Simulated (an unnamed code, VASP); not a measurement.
# Cd (Cadmium): VASP beside the unnamed code

One calculation is typed for both programs; each brings its own data sets. How far apart do they land? The structure shown comes from an earlier run, which isn't shown and may have moved the atoms alone.

Main program and level: unnamed code; plane waves, with VASP 6.6.1 beside it; PBE.

### 1. The starting structure

Symmetry: P6_3/mmc, No. 194, hexagonal system. Conventional cell: a = 3.029 Å, b = 3.029 Å, c = 5.779 Å, α = 90.00°, β = 90.00°, γ = 120.00°. Cd has 12 Cd at 3.03 to 3.38 Å nearest.

### 2. The unnamed code: elastic constants, PBE

The unnamed code runs on its PAW soft_1 files.

Elastic constants are differences of stresses under small strains, so they test the stress and the mesh.

File input.yaml:

```yaml
crystal:
  lattice:
    - [3.0287572315, 0.0, 0.0]
    - [-1.5143786158, 2.6229807044, 0.0]
    - [0.0, 0.0, 5.7793922491]
  atoms:
    - { symbol: Cd, position: [0.3333333333, 0.6666666667, 0.25] }
    - { symbol: Cd, position: [0.6666666667, 0.3333333333, 0.75] }
kpoints:
  mp_grid: { grid: [21, 21, 10] }
hamiltonian:
  xc: pbe
  pseudopotentials: { kind: paw, paw: { folder: soft_1 } }
scf:
  occupations: { method: fermi_dirac, width: 0.15 }
output:
  forces: true
  stress: true
  eigenvalues: true
elastic:
  mode: relaxed_ion
  amplitude: 0.01
```

The run is started by

```sh
dft run input.yaml --threads 4 --pin off --max-ram 8192MiB --backend cpu --events-out ev --progress --plain --runs-dir out
```

Numbers of over 12 decimals in the logs are rounded to 6 here.

Output:

```text
band count auto-derived: 25 (N_el = 40.0; filled up to band 20; 24 by the electrons, moments and atoms)
Engine: dft, x86_64-unknown-linux-gnu
Pseudopotentials: kind: paw
Pseudopotential: Cd, paw, valence charge 20, recommended cutoff 420 eV (normal), soft_1/Cd.paw
Functional definition: PBE
  parameter kappa = 0.804
  parameter beta = 0.066725
  exchange = pbe_x(kappa = kappa, mu = beta*pi^2/3)
  correlation = pbe_c(beta = beta)
Crystal: 2 atoms, lattice volume = 45.914 Å³
Basis set: ecut = 420 eV, 883 PW (Γ), exchange–correlation on 48×48×80 points (8 copies of the dense FFT grid, shifted against one another)
Bands: 25, of which v1, the nominal top of the filled ones, is band 20 counted from 1 (19 counted from 0)
Symmetry: 24 space group operations
Space group: P63/mmc (ITA 194), of the structure as read, at distance tolerance 3.6e-5 Å
k-points: 288 of 4410
Non-local potential: Cd, projectors of the file, l = 0: 3, l = 1: 2, l = 2: 2, l = 3: 1
PAW form: soft (Blöchl's): semilocal exchange-correlation on the pseudo side does not see the compensation charge
PAW one-centre angular grid: Cd, 590 points (default); XC on 64 Gauss nodes
Initial density: superposition of atomic densities (chi_scale 0.1, normalization cell)
Initial wavefunctions: pseudopotential atomic-orbital guess
Functional: x = pbe(κ = 0.804, μ = 0.219515), c = pbe(β = 0.066725)
SCF iter   1: F=—  HF=-16509.167447 eV  |F-HF|=—  |Δ(HF+E_count)|=         —  Δρ=2.64e-2  dr2=3.98e-1  ethr=3.10e-3  ⟨swp⟩=5.0  Hψ=26861  notcnv=0
preconditioner: auto → Kerker (q_TF=auto, 2.666 Å⁻¹)  [metal: Δε(μ)=0.010 eV  Ē_g=13.335 eV  σ=0.150 eV  W_gap=0.02  n_scr=22 (ndim 8)  ℏωp=26.8 eV  f_vac=0.000  D(μ)=0.57/eV (n_scr^D=2)]
SCF iter   2: F=—  HF=-16509.094788 eV  |F-HF|=—  |Δ(HF+E_count)|=   7.27e-2  Δρ=1.44e-2  dr2=1.18e-1  ethr=9.94e-4  ⟨swp⟩=1.9  Hψ=10360  notcnv=0  defer=15
SCF iter   3: F=—  HF=-16509.072360 eV  |F-HF|=—  |Δ(HF+E_count)|=   2.24e-2  Δρ=4.48e-3  dr2=1.15e-2  ethr=2.96e-4  ⟨swp⟩=2.0  Hψ=10006  notcnv=0  defer=15
SCF iter   4: F=—  HF=-16509.072311 eV  |F-HF|=—  |Δ(HF+E_count)|=   4.91e-5  Δρ=1.55e-3  dr2=6.44e-4  ethr=2.87e-5  ⟨swp⟩=2.0  Hψ=11556  notcnv=0  defer=15
SCF iter   5: F=—  HF=-16509.072653 eV  |F-HF|=—  |Δ(HF+E_count)|=   3.42e-4  Δρ=2.37e-4  dr2=2.42e-5  ethr=1.61e-6  ⟨swp⟩=3.0  Hψ=13190  notcnv=0  defer=15
SCF iter   6: F=—  HF=-16509.072701 eV  |F-HF|=—  |Δ(HF+E_count)|=   4.79e-5  Δρ=5.97e-5  dr2=1.88e-6  ethr=6.05e-8  ⟨swp⟩=2.1  Hψ=8329  notcnv=0  defer=15
SCF iter   7: F=—  HF=-16509.072716 eV  |F-HF|=—  |Δ(HF+E_count)|=   1.50e-5  Δρ=1.25e-5  dr2=7.52e-8  ethr=4.71e-9  ⟨swp⟩=2.0  Hψ=7792  notcnv=0  defer=15
SCF iter   8: F=—  HF=-16509.072716 eV  |F-HF|=—  |Δ(HF+E_count)|=   1.97e-8  Δρ=2.91e-6  dr2=3.80e-9  ethr=1.88e-10  ⟨swp⟩=2.4  Hψ=9214  notcnv=0  defer=15
SCF iter   9: F=—  HF=-16509.072716 eV  |F-HF|=—  |Δ(HF+E_count)|=   1.35e-9  Δρ=4.80e-7  dr2=7.72e-11  ethr=9.51e-12  ⟨swp⟩=2.1  Hψ=10608  notcnv=0  defer=15
SCF iter  10: F=—  HF=-16509.072716 eV  |F-HF|=—  |Δ(HF+E_count)|=  6.91e-11  Δρ=8.78e-8  dr2=2.26e-12  ethr=1.93e-13 (applied; sched 1.00e-12)  ⟨swp⟩=2.8  Hψ=10994  notcnv=0  defer=15
[...]
SCF 1 converged in 11 iterations: F = -16509.072716 eV  dr2 = 4.34e-14
  greatest PAW one-centre occupation: 1.000 electrons in one spin orbital (limit 2), on the Cd atom at site 1 (counted from 0), in its partial waves of l = 0
Crystal: 2 atoms, lattice volume = 44.995 Å³
Basis set: ecut = 420 eV, 843 PW (Γ), exchange–correlation on 48×48×80 points (8 copies of the dense FFT grid, shifted against one another)
Symmetry: 8 space group operations
k-points: 726 of 4410
Initial density: handed on by an earlier stage of this run
Initial wavefunctions: pseudopotential atomic-orbital guess (no wavefunctions were taken with the density)
[...]
preconditioner: auto → Kerker (q_TF=auto, 2.675 Å⁻¹)  [metal: Δε(μ)=0.004 eV  Ē_g=13.138 eV  σ=0.150 eV  W_gap=0.01  n_scr=22 (ndim 8)  ℏωp=27.1 eV  f_vac=0.000  D(μ)=0.50/eV (n_scr^D=2)]
[...]
SCF 36 converged in 9 iterations: F = -16509.072342 eV  dr2 = 1.18e-14
relax step   2: F+E_penalty+E_count = -16509.07234175 eV  Δ(F+E_penalty+E_count) = -2.108e-6 eV  max|allowed force component| = 1.188e-4 eV/Å  Δτ_max = 0.0024 Å  (9 SCF iters, accepted)
[...]
SCF iter   5: F=—  HF=-16509.072342 eV  |F-HF|=—  |Δ(HF+E_count)|=  7.28e-12  Δρ=5.15e-8  dr2=4.71e-13  ethr=7.34e-15 (applied; sched 1.00e-12)  ⟨swp⟩=2.6  Hψ=45988  notcnv=0  defer=41
SCF iter   6: F=-16509.072342 eV  HF=-16509.072342 eV  |F-HF|=0.00e0  |Δ(HF+E_count)|=  7.28e-12  Δρ=1.02e-8  dr2=2.59e-14  ethr=1.00e-12  ⟨swp⟩=4.0  Hψ=93923  notcnv=0
SCF 37 converged in 6 iterations: F = -16509.072342 eV  dr2 = 2.59e-14
relax step   3: F+E_penalty+E_count = -16509.07234175 eV  Δ(F+E_penalty+E_count) = -4.969e-9 eV  max|allowed force component| = 1.738e-7 eV/Å  Δτ_max = 0.0000 Å  (6 SCF iters, accepted)
iter 1 solved again at ethr=1.00e-12 eV; its pass at ethr=3.10e-3 eV (dr2=1.99e-11 eV) is discarded
[...]
SCF iter   4: F=—  HF=-16509.072342 eV  |F-HF|=—  |Δ(HF+E_count)|=  3.64e-12  Δρ=9.85e-8  dr2=7.27e-13  ethr=4.76e-15 (applied; sched 1.00e-12)  ⟨swp⟩=1.1  Hψ=29233  notcnv=0
SCF iter   5: F=—  HF=-16509.072342 eV  |F-HF|=—  |Δ(HF+E_count)|=  3.64e-12  Δρ=5.37e-8  dr2=2.25e-13  ethr=1.82e-15 (applied; sched 1.00e-12)  ⟨swp⟩=1.5  Hψ=30240  notcnv=0
SCF iter   6: F=—  HF=-16509.072342 eV  |F-HF|=—  |Δ(HF+E_count)|=  3.64e-12  Δρ=3.69e-8  dr2=1.07e-13  ethr=1.00e-12  ⟨swp⟩=3.1  Hψ=78569  notcnv=0
SCF iter   7: F=-16509.072342 eV  HF=-16509.072342 eV  |F-HF|=3.64e-12  |Δ(HF+E_count)|=  3.64e-12  Δρ=2.25e-8  dr2=3.95e-14  ethr=1.00e-12  ⟨swp⟩=3.0  Hψ=78003  notcnv=0
SCF 38 converged in 7 iterations: F = -16509.072342 eV  dr2 = 3.95e-14
SCF converged after 11 iterations
Free energy (F): -16509.072716 eV
Harris-Foulkes:  -16509.072716 eV  (|F-HF|=7.28e-12)
Internal energy: -16509.028439 eV  (E = F + TS)
E sigma→0 (E₀):  -16509.050577 eV
Entropy (-TS):   -0.044277 eV (-22.138 meV/atom)
Fermi energy:    13.575826 eV
--- Per-component energies (eV) ---
  E_band       = -829.516708
  E_kinetic    = 880.893634
  E_local      = -6130.473003  (includes V_loc(G=0)·N_el)
  E_nonlocal   = 236.746129
  E_hartree    = 2843.453938
  E_xc         = -314.106251
  E_vxc        = -393.500482  (∫ρ·V_xc dr)
  E_paw        = -8195.611782  (= ΣΔE_a)
  E_vpaw       = -1110.091576  (= ΣTr[D̂ρ^β])
  E_aug_tail   = 0.000713  (compensation charges beyond the density's cutoff)
  E_ewald      = -5829.931817
  E_smearing   = -0.044277  (= −TS)
  E_closure    = -0.000000  (closes the sum)
  Σ components = -16509.072716   (vs F -16509.072716, Δ=0.00e0)
--- Forces (eV/Å), atoms counted from 1 ---
  atom   1  Cd     0.00000000     0.00000000     0.00000000
  atom   2  Cd    -0.00000000    -0.00000000     0.00000000
  max |Σ_I F_I| component: 9.25e-18 eV/Å
--- Stress (GPa, compression-positive) ---
        0.000560      -0.000000       0.000000
       -0.000000       0.000560       0.000000
        0.000000       0.000000       0.000152
  P = ⅓ Tr σ = 0.0004 GPa (0.004 kbar)
--- Band table (eV; the first three rows and the last of 288) ---
  k-point 0: bands = [... 16 lower, 5.1287, 5.1485, 5.1485, 10.3958, 10.7744, 23.2984, 27.2136, 27.5596, ... 1 higher]
  k-point 1: bands = [... 16 lower, 5.1445, 5.1445, 5.1844, 9.5562, 11.7067, 22.6823, 27.2196, 27.8572, ... 1 higher]
  k-point 2: bands = [... 16 lower, 5.1327, 5.1327, 5.3517, 8.6490, 12.8915, 21.3854, 27.2326, 27.9686, ... 1 higher]
  k-point 287: bands = [... 16 lower, 5.1231, 5.1231, 14.6659, 14.6659, 14.9334, 14.9334, 15.4002, 15.4002, ... 1 higher]
--- Elastic constants: 3 strain directions × 4 members + reference (group order 24) ---
  dense FFT box of the reference and of every strained cell: 24×24×40
  strains applied: 11, 33, 23; error gains: componentwise 1.00 (the most a stress slope's error grows in a printed constant), spectral 1.41 (1 for all six strains in a standard setting)
  C = ∂σ_k/∂η_j (tension-positive GPa; Voigt order 11 22 33 23 13 12):
        74.960     40.913     28.582      0.000      0.000      0.000
        40.913     74.960     28.582      0.000      0.000     -0.000
        28.588     28.588     41.415      0.000      0.000     -0.000
         0.000      0.000      0.000      6.492      0.000      0.000
         0.000      0.000      0.000      0.000      6.492      0.000
        -0.000      0.000      0.000      0.000      0.000     17.023
  reference stress σ⁰ (GPa):     -0.001     -0.001     -0.000     -0.000     -0.000      0.000
  C* (energy form; C + prestress term) asymmetry max|C*_kj − C*_jk| = 6.357e-3 GPa — a small one proves nothing (zero by symmetry where the batch's group is 432, −43m or m−3m); a large one is finite-difference/SCF noise where every solve meets its electron count
  moduli (Voigt/Reuss/Hill, GPa): K = 43.06/37.51/40.28   G = 12.22/9.86/11.04   E = 30.34   ν = 0.374
  mechanically stable: yes (min eigenvalue of sym C = 6.49 GPa)
  strain η (Voigt 11):  stress-route row diagonal C_11 = 74.96 GPa, energy-path curvature d²(F+E_count+ΔE)/dδ²/Ω₀ = 74.95 GPa
    cells at ±δ against ±2δ: C11 75.34 and 76.49 GPa, apart by 1.53 % of the column's largest entry
         δ    σ_11 (GPa)             F (eV)   n_scf  n_hpsi   n_pw
    -2.000e-2      -1.8700      -16509.0677121       7  259368    900   relax 4 steps, max|allowed force component| 1.64e-5 eV/Å
    -1.000e-2      -0.8409      -16509.0715526       7  264033    908   relax 3 steps, max|allowed force component| 1.34e-5 eV/Å
     1.000e-2       0.6660      -16509.0717249       8  276223    924   relax 3 steps, max|allowed force component| 9.46e-6 eV/Å
     2.000e-2       1.1897      -16509.0690369       7  264035    930   relax 3 steps, max|allowed force component| 1.96e-5 eV/Å
  strain η (Voigt 33):  stress-route row diagonal C_33 = 41.41 GPa, energy-path curvature d²(F+E_count+ΔE)/dδ²/Ω₀ = 41.42 GPa
    cells at ±δ against ±2δ: C33 41.30 and 40.96 GPa, apart by 0.83 % of the column's largest entry
         δ    σ_33 (GPa)             F (eV)   n_scf  n_hpsi   n_pw
    -2.000e-2      -0.8648      -16509.0702630       9  135044    900   relax 0 steps, max|allowed force component| 7.86e-17 eV/Å
    -1.000e-2      -0.4246      -16509.0721082       6  116670    909   relax 0 steps, max|allowed force component| 3.70e-17 eV/Å
     1.000e-2       0.4014      -16509.0721359       6  115248    924   relax 0 steps, max|allowed force component| 7.86e-17 eV/Å
     2.000e-2       0.7735      -16509.0704448       8  123747    930   relax 0 steps, max|allowed force component| 1.02e-16 eV/Å
  strain η (Voigt 23):  stress-route row diagonal C_44 = 6.49 GPa, energy-path curvature d²(F+E_count+ΔE)/dδ²/Ω₀ = 6.50 GPa
    cells at ±δ against ±2δ: C44 6.50 and 6.52 GPa, apart by 0.36 % of the column's largest entry
         δ    σ_23 (GPa)             F (eV)   n_scf  n_hpsi   n_pw
    -2.000e-2      -0.1305      -16509.0723418       6  396235    914   relax 4 steps, max|allowed force component| 1.82e-5 eV/Å
    -1.000e-2      -0.0650      -16509.0726224       6  395905    916   relax 2 steps, max|allowed force component| 2.96e-5 eV/Å
     1.000e-2       0.0650      -16509.0726224       7  418379    916   relax 3 steps, max|allowed force component| 8.84e-7 eV/Å
     2.000e-2       0.1305      -16509.0723418       7  467214    914   relax 3 steps, max|allowed force component| 1.74e-7 eV/Å
```

Run time: 14 min. Hardware: 4 threads of Intel Xeon at 2.50GHz (Skylake/Cascade Lake), shared host; peak memory 1.3 GiB.

(Part 1 of 2 ends here.)

[Lines on the potential files, build, host, timing and source positions are cut from VASP's logs without a mark.]

[Logs are printed without paths, hosts, clocks, repeated set-up lines and the standing remarks that a program may print on its own settings, such as how far it seeks lower states.]

[Hosts, paths, dates, database ids (printed as entryN), source tags and the programs' standing remarks are cut or masked in the printed files.]

[VASP runs that did not converge can be left out without a line of their own.]
